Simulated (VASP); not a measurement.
# Li3Rh (Fm-3m) in VASP: a series of runs, part 2 of 2

VASP 6.6.1. Earlier steps stand in the parts before.

**3. Single point, PBEsol (strained)**

Contents of INCAR:

```
PREC = Accurate
ENCUT = 750
EDIFF = 1E-6
ISMEAR = 0
SIGMA = 0.1
LREAL = False
LASPH = True
NELM = 120
ALGO = Normal
ISIF = 2
LWAVE = False
LCHARG = False
GGA = PS
NBANDS = 20
GGA_COMPAT = False
```

Contents of KPOINTS:

```
regular mesh
0
Gamma
  12 12 12
```

Contents of POSCAR:

```
Li3Rh
1.0
    0.0000000000      2.9410720949      2.9410720949
    2.9410720949      0.0000000000      2.9410720949
    2.9410720949      2.9410720949      0.0000000000
Li Rh
3 1
Direct
    0.2500000000      0.2500000000      0.2500000000
    0.7500000000      0.7500000000      0.7500000000
    0.5000000000      0.5000000000      0.5000000000
    0.0000000000      0.0000000000      0.0000000000
```

Potentials or basis: VASP PAW PBE potentials, release 64 (Li_sv, Rh_pv).

Command:

```
$ cat potpaw_PBE.64/Li_sv/POTCAR potpaw_PBE.64/Rh_pv/POTCAR > POTCAR
$ mpirun -np 1 vasp_std > vasp.out
```

OUTCAR:

```text
PREC = Accurate
   ENCUT = 750
   EDIFF = 1E-6
   ISMEAR = 0
   LREAL = False
   LASPH = True
   NELM = 120
   ISIF = 2
   GGA = PS

 ion  position               nearest neighbor table
   1  0.250  0.250  0.250-   4 2.55   4 2.55   4 2.55   3 2.55   3 2.55   3 2.55   4 2.55   3 2.55

   2  0.750  0.750  0.750-   3 2.55   3 2.55   3 2.55   4 2.55   4 2.55   4 2.55   4 2.55   3 2.55

   3  0.500  0.500  0.500-   1 2.55   1 2.55   1 2.55   2 2.55   2 2.55   2 2.55   2 2.55   1 2.55
                             4 2.94   4 2.94   4 2.94   4 2.94   4 2.94   4 2.94
   4  0.000  0.000  0.000-   2 2.55   2 2.55   2 2.55   1 2.55   1 2.55   1 2.55   2 2.55   1 2.55
                             3 2.94   3 2.94   3 2.94   3 2.94   3 2.94   3 2.94

  LATTYP: Found a face centered cubic cell.
 ALAT       =     5.8821441898

  Lattice vectors:

 A1 = (   0.0000000000,   2.9410720949,   2.9410720949)
 A2 = (   2.9410720949,   0.0000000000,   2.9410720949)
 A3 = (   2.9410720949,   2.9410720949,   0.0000000000)

Analysis of symmetry for initial positions (statically):
=====================================================================
 Subroutine PRICEL returns:
 Original cell was already a primitive cell.

 Routine SETGRP: Setting up the symmetry group for a
 face centered cubic supercell.

 Subroutine GETGRP returns: Found 48 space group operations
 (whereof 48 operations were pure point group operations)
 out of a pool of 48 trial point group operations.

The static configuration has the point symmetry O_h .

Analysis of symmetry for dynamics (positions and initial velocities):
=====================================================================
 Subroutine PRICEL returns:
 Original cell was already a primitive cell.

 Routine SETGRP: Setting up the symmetry group for a
 face centered cubic supercell.

 Subroutine GETGRP returns: Found 48 space group operations
 (whereof 48 operations were pure point group operations)
 out of a pool of 48 trial point group operations.

The dynamic configuration has the point symmetry O_h .

 Subroutine INISYM returns: Found 48 space group operations
 (whereof 48 operations are pure point group operations),
 and found     1 'primitive' translations

----------------------------------------------------------------------------------------

                                     Primitive cell

  volume of cell :      50.8800

  direct lattice vectors                    reciprocal lattice vectors
     0.000000000  2.941072095  2.941072095    -0.170006033  0.170006033  0.170006033
     2.941072095  0.000000000  2.941072095     0.170006033 -0.170006033  0.170006033
     2.941072095  2.941072095  0.000000000     0.170006033  0.170006033 -0.170006033

  length of vectors
     4.159304045  4.159304045  4.159304045     0.294459087  0.294459087  0.294459087

  position of ions in fractional coordinates (direct lattice)
     0.250000000  0.250000000  0.250000000
     0.750000000  0.750000000  0.750000000
     0.500000000  0.500000000  0.500000000
     0.000000000  0.000000000  0.000000000

  ion indices of the primitive-cell ions
   primitive index   ion index
                 1           1
                 2           2
[... 26 lines left out ...]

 Found     72 irreducible k-points:

 Following reciprocal coordinates:
            Coordinates               Weight
  0.000000  0.000000  0.000000      1.000000
  0.083333  0.000000  0.000000      8.000000
  0.166667  0.000000  0.000000      8.000000
  0.250000  0.000000  0.000000      8.000000
  0.333333  0.000000  0.000000      8.000000
  0.416667  0.000000  0.000000      8.000000
[... 16 lines left out ...]
  0.500000  0.166667  0.000000     24.000000
 -0.416667  0.166667  0.000000     24.000000
 [... further k-points ...]
   k-points           NKPTS =     72   k-points in BZ     NKDIM =     72   number of bands    NBANDS=     20
   number of dos      NEDOS =    301   number of ions     NIONS =      4
   total plane-waves  NPLWV =  64000
   dimension x,y,z NGX =    40 NGY =   40 NGZ =   40
   dimension x,y,z NGXF=    80 NGYF=   80 NGZF=   80
   ions per type =               3   1
   NGX,Y,Z   is equivalent  to a cutoff of  15.99, 15.99, 15.99 a.u.
   NGXF,Y,Z  is equivalent  to a cutoff of  31.98, 31.98, 31.98 a.u.
 SYSTEM =  unknown system
   PREC   = accura    normal or accurate (medium, high low for compatibility)
   ISTART =      0    job   : 0-new  1-cont  2-samecut
   ICHARG =      2    charge: 1-file 2-atom 10-const
   ISPIN  =      1    spin polarized calculation?
   LNONCOLLINEAR =      F non collinear calculations
   LSORBIT =      F    spin-orbit coupling
   LASPH  =      T    aspherical Exc in radial PAW
   ENCUT  =  750.0 eV  55.12 Ry    7.42 a.u.   9.29  9.29  9.29*2*pi/ulx,y,z
   NELM   =    120;   NELMIN=  2; NELMDL= -5     # of ELM steps
   EDIFF  = 0.1E-05   stopping-criterion for ELM
   LREAL  =      F    real-space projection
   EDIFFG = 0.1E-04   stopping-criterion for IOM
   NSW    =      0    number of steps for IOM
   IBRION =     -1    ionic relax: 0-MD 1-quasi-New 2-CG
   NFREE  =      0    steps in history (QN), initial steepest desc. (CG)
   ISIF   =      2    stress and relaxation
   ISYM   =      2    0-nonsym 1-usesym 2-fastsym
   POTIM  = 0.5000    time-step for ionic-motion
   TEBEG  =    0.0;   TEEND  =   0.0 temperature during run
   PSTRESS=    0.0 pullay stress
   NELECT =      24.0000    total number of electrons
   NUPDOWN=      -1.0000    fix difference up-down
   EMIN   =  10.00;   EMAX   =-10.00  energy-range for DOS
   EFERMI =   0.00;   METHOD = LEGACY
   ISMEAR =     0;   SIGMA  =   0.10  broadening in eV -4-tet -1-fermi 0-gaus
   EFERMI_NEDOS =   21; number of points for ismear=-14 and -15
   IALGO  =     38    algorithm
   IMIX   =      4    mixing-type and parameters
     AMIX     =   0.40;   BMIX     =  1.00
     AMIX_MAG =   1.60;   BMIX_MAG =  1.00
  volume/ion in A,a.u.               =      12.72        85.84
  Fermi-wavevector in a.u.,A,eV,Ry     =   1.274372  2.408214 22.096190  1.624024
  Thomas-Fermi vector in A             =   2.407144
   LORBIT       =      0    0 simple, 1 ext, 2 COOP (PROOUT), +10 PAW based schemes
   GGA     = PS    functional components
   LHFCALC =     F    Hartree Fock is set to
   AEXX    =    0.0000 exact exchange contribution
   IVDW    =     0    specifies the selected vdW correction
   LEPSILON=     F    determine dielectric tensor
   LRPA    =     F    only Hartree local field effects (RPA)
 non-spin polarized calculation
 Gauss-broadening in eV      SIGMA  =   0.10
  energy-cutoff  :      750.00
  volume of cell :       50.88
 maximum number of plane-waves:      2421
 NGX is ok and might be reduce to    40
   NGX = 19   NGY = 19   NGZ = 19

 number of electron      23.9999999 magnetization

 Free energy of the ion-electron system (eV)
  ---------------------------------------------------
  ext. energy  EPLUGINS =         0.00000000
  ---------------------------------------------------
  free energy    TOTEN  =       -13.92762182 eV

  energy without entropy =      -13.92428216  energy(sigma->0) =      -13.92595199

 E-fermi :   3.8420     XC(G=0):  -9.9614

 val. band max:        3.7881583005   @ k =   0.5000   0.0000   0.0000
 cond. band min:       3.8444816426   @ k =   0.5000   0.0833   0.0000
 fundamental gap:      0.0563233421
 Fermi energy:         3.8419796550

 k-point     1 :       0.0000    0.0000    0.0000
  band No.  band energies     occupation
      1     -40.7865      2.00000
      2     -40.7865      2.00000
      3     -40.7865      2.00000
      4     -40.7804      2.00000
      5     -40.1850      2.00000
      6     -40.1572      2.00000
[... 541 lines left out ...]
     19      14.8801      0.00000
     20      15.9689      0.00000

 [... further k-points ...]

------------------------ aborting loop because EDIFF is reached ----------------------------------------

  FORCE on cell =-STRESS in cart. coord.  units (eV):
  Direction    XX          YY          ZZ          XY          YZ          ZX
  --------------------------------------------------------------------------------------
  -------------------------------------------------------------------------------------
  Total        0.5044529      0.5044529      0.5044529     -0.0000000     -0.0000000      0.0000000
  in kB       15.8848883     15.8848883     15.8848883     -0.0000000     -0.0000000      0.0000000
  external PRESSURE =      15.8848883 kB  Pullay stress =       0.0000000 kB

 VOLUME and BASIS-vectors are now :
 -----------------------------------------------------------------------------
  energy-cutoff  :      750.00
  volume of cell :       50.88
      direct lattice vectors                 reciprocal lattice vectors
     0.000000000  2.941072095  2.941072095    -0.170006033  0.170006033  0.170006033
     2.941072095  0.000000000  2.941072095     0.170006033 -0.170006033  0.170006033
     2.941072095  2.941072095  0.000000000     0.170006033  0.170006033 -0.170006033

 POSITION                                       TOTAL-FORCE (eV/Angst)
 -----------------------------------------------------------------------------------
      1.47054      1.47054      1.47054         0.000000      0.000000      0.000000
      4.41161      4.41161      4.41161        -0.000000     -0.000000     -0.000000
      2.94107      2.94107      2.94107         0.000000     -0.000000     -0.000000
      0.00000      0.00000      0.00000         0.000000     -0.000000     -0.000000
 -----------------------------------------------------------------------------------
    total drift:                               -0.000000      0.000000      0.000000

  FREE ENERGIE OF THE ION-ELECTRON SYSTEM (eV)
  ---------------------------------------------------
  free  energy   TOTEN  =       -13.9276218169 eV

  energy  without entropy=      -13.9242821578  energy(sigma->0) =      -13.92595199
```

OSZICAR:

```text
N       E                     dE             d eps       ncg     rms          rms(c)
DAV:   1     0.230522312587E+03    0.23052E+03   -0.15285E+04  2896   0.166E+03
DAV:   2     0.184725631411E+01   -0.22868E+03   -0.22233E+03  3056   0.422E+02
DAV:   3    -0.137304179289E+02   -0.15578E+02   -0.15323E+02  5408   0.758E+01
DAV:   4    -0.141934387873E+02   -0.46302E+00   -0.46190E+00  3684   0.183E+01
DAV:   5    -0.142125549836E+02   -0.19116E-01   -0.19115E-01  4296   0.248E+00    0.536E+00
DAV:   6    -0.143046481028E+02   -0.92093E-01   -0.67510E+00  3092   0.220E+01    0.406E+00
DAV:   7    -0.139327638932E+02    0.37188E+00   -0.16868E+00  3084   0.732E+00    0.126E+00
DAV:   8    -0.139300116256E+02    0.27523E-02   -0.97662E-02  3748   0.156E+00    0.476E-01
DAV:   9    -0.139273399976E+02    0.26716E-02   -0.30651E-02  3740   0.119E+00    0.166E-01
DAV:  10    -0.139276217545E+02   -0.28176E-03   -0.10051E-03  3508   0.312E-01    0.289E-02
DAV:  11    -0.139276216497E+02    0.10479E-06   -0.90823E-05  4540   0.852E-02    0.438E-03
DAV:  12    -0.139276218169E+02   -0.16722E-06   -0.48010E-06  3536   0.164E-02
   1 F= -.13927622E+02 E0= -.13925952E+02  d E =-.333966E-02
```

Run time: 3.3 min. Hardware: 1 thread of Intel Xeon 8259CL, shared host; peak memory 0.31 GiB.

Results:

```
Free energy            : -13.9276 eV
Pressure               : 1.6 GPa
Band gap on the k mesh : zero (bands 12 and 13 overlap by 0.30 eV)
```

Caveat: the cell differs from its parent crystal (strained); the PAW data sets were made with another functional, which shifts forces and pressure a little.
